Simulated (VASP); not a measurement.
Here is a VASP 6.6.1 calculation.

Contents of INCAR:

```
ALGO = Normal ; DIPOL = 0.5 0.5 0.500
EDIFF = 1E-6 ; ENCUT = 520
GGA = PE ; IDIPOL = 3
ISIF = 2 ; ISMEAR = -1
LASPH = True ; LCHARG = True
LDIPOL = True ; LELF = True
LREAL = False ; LVACPOTAV = True
LVHAR = True ; LWAVE = False
NELM = 100 ; PREC = Accurate
SIGMA = 0.05
```

Contents of KPOINTS:

```
k-points
0
Gamma
  7 7 1
```

The input POSCAR:

```
Ti2CCl2
1.0
    3.2337955393      0.0000000000      0.0000000000
   -1.6168977697      2.8005490877      0.0000000000
    0.0000000000      0.0000000000     29.8065792579
Cl Ti C
4 4 2
Direct
    0.3333333300      0.6666666600      0.2516222991
    0.6666666700      0.3333333400      0.4378077452
    0.3333333300      0.6666666600      0.5621922548
    0.6666666700      0.3333333400      0.7483777009
    0.6666666700      0.3333333400      0.3082159092
    0.3333333300      0.6666666600      0.3812141350
    0.6666666700      0.3333333400      0.6187858650
    0.3333333300      0.6666666600      0.6917840908
    0.0000000000      0.0000000000      0.3447150221
    0.0000000000      0.0000000000      0.6552849779
```

Potentials or basis: VASP PAW PBE potentials, release 64 (Cl, Ti_sv, C).

Command:

```sh
$ cat potpaw_PBE.64/Cl/POTCAR potpaw_PBE.64/Ti_sv/POTCAR potpaw_PBE.64/C/POTCAR > POTCAR
$ mpirun -np 1 vasp_std > vasp.out
```

(1) Predict the work function of the upper face.

(2) Estimate the work function of the lower face.

(3) Predict the largest force.

(4) Predict the band gap on the k mesh.

Answers

(1) 4.54 eV.

(2) 4.54 eV.

(3) 0.219 eV/Å.

(4) none (metal or under the smearing width).

Caveat: semilocal functionals often make such compounds metallic where correlation or magnetic order opens a gap, which also shifts bond lengths.

The VASP run behind this took 5.9 min of wall time on one MPI rank of Intel Xeon Platinum 8175M (Skylake/Cascade Lake). The host was shared with other jobs, which can slow a run.
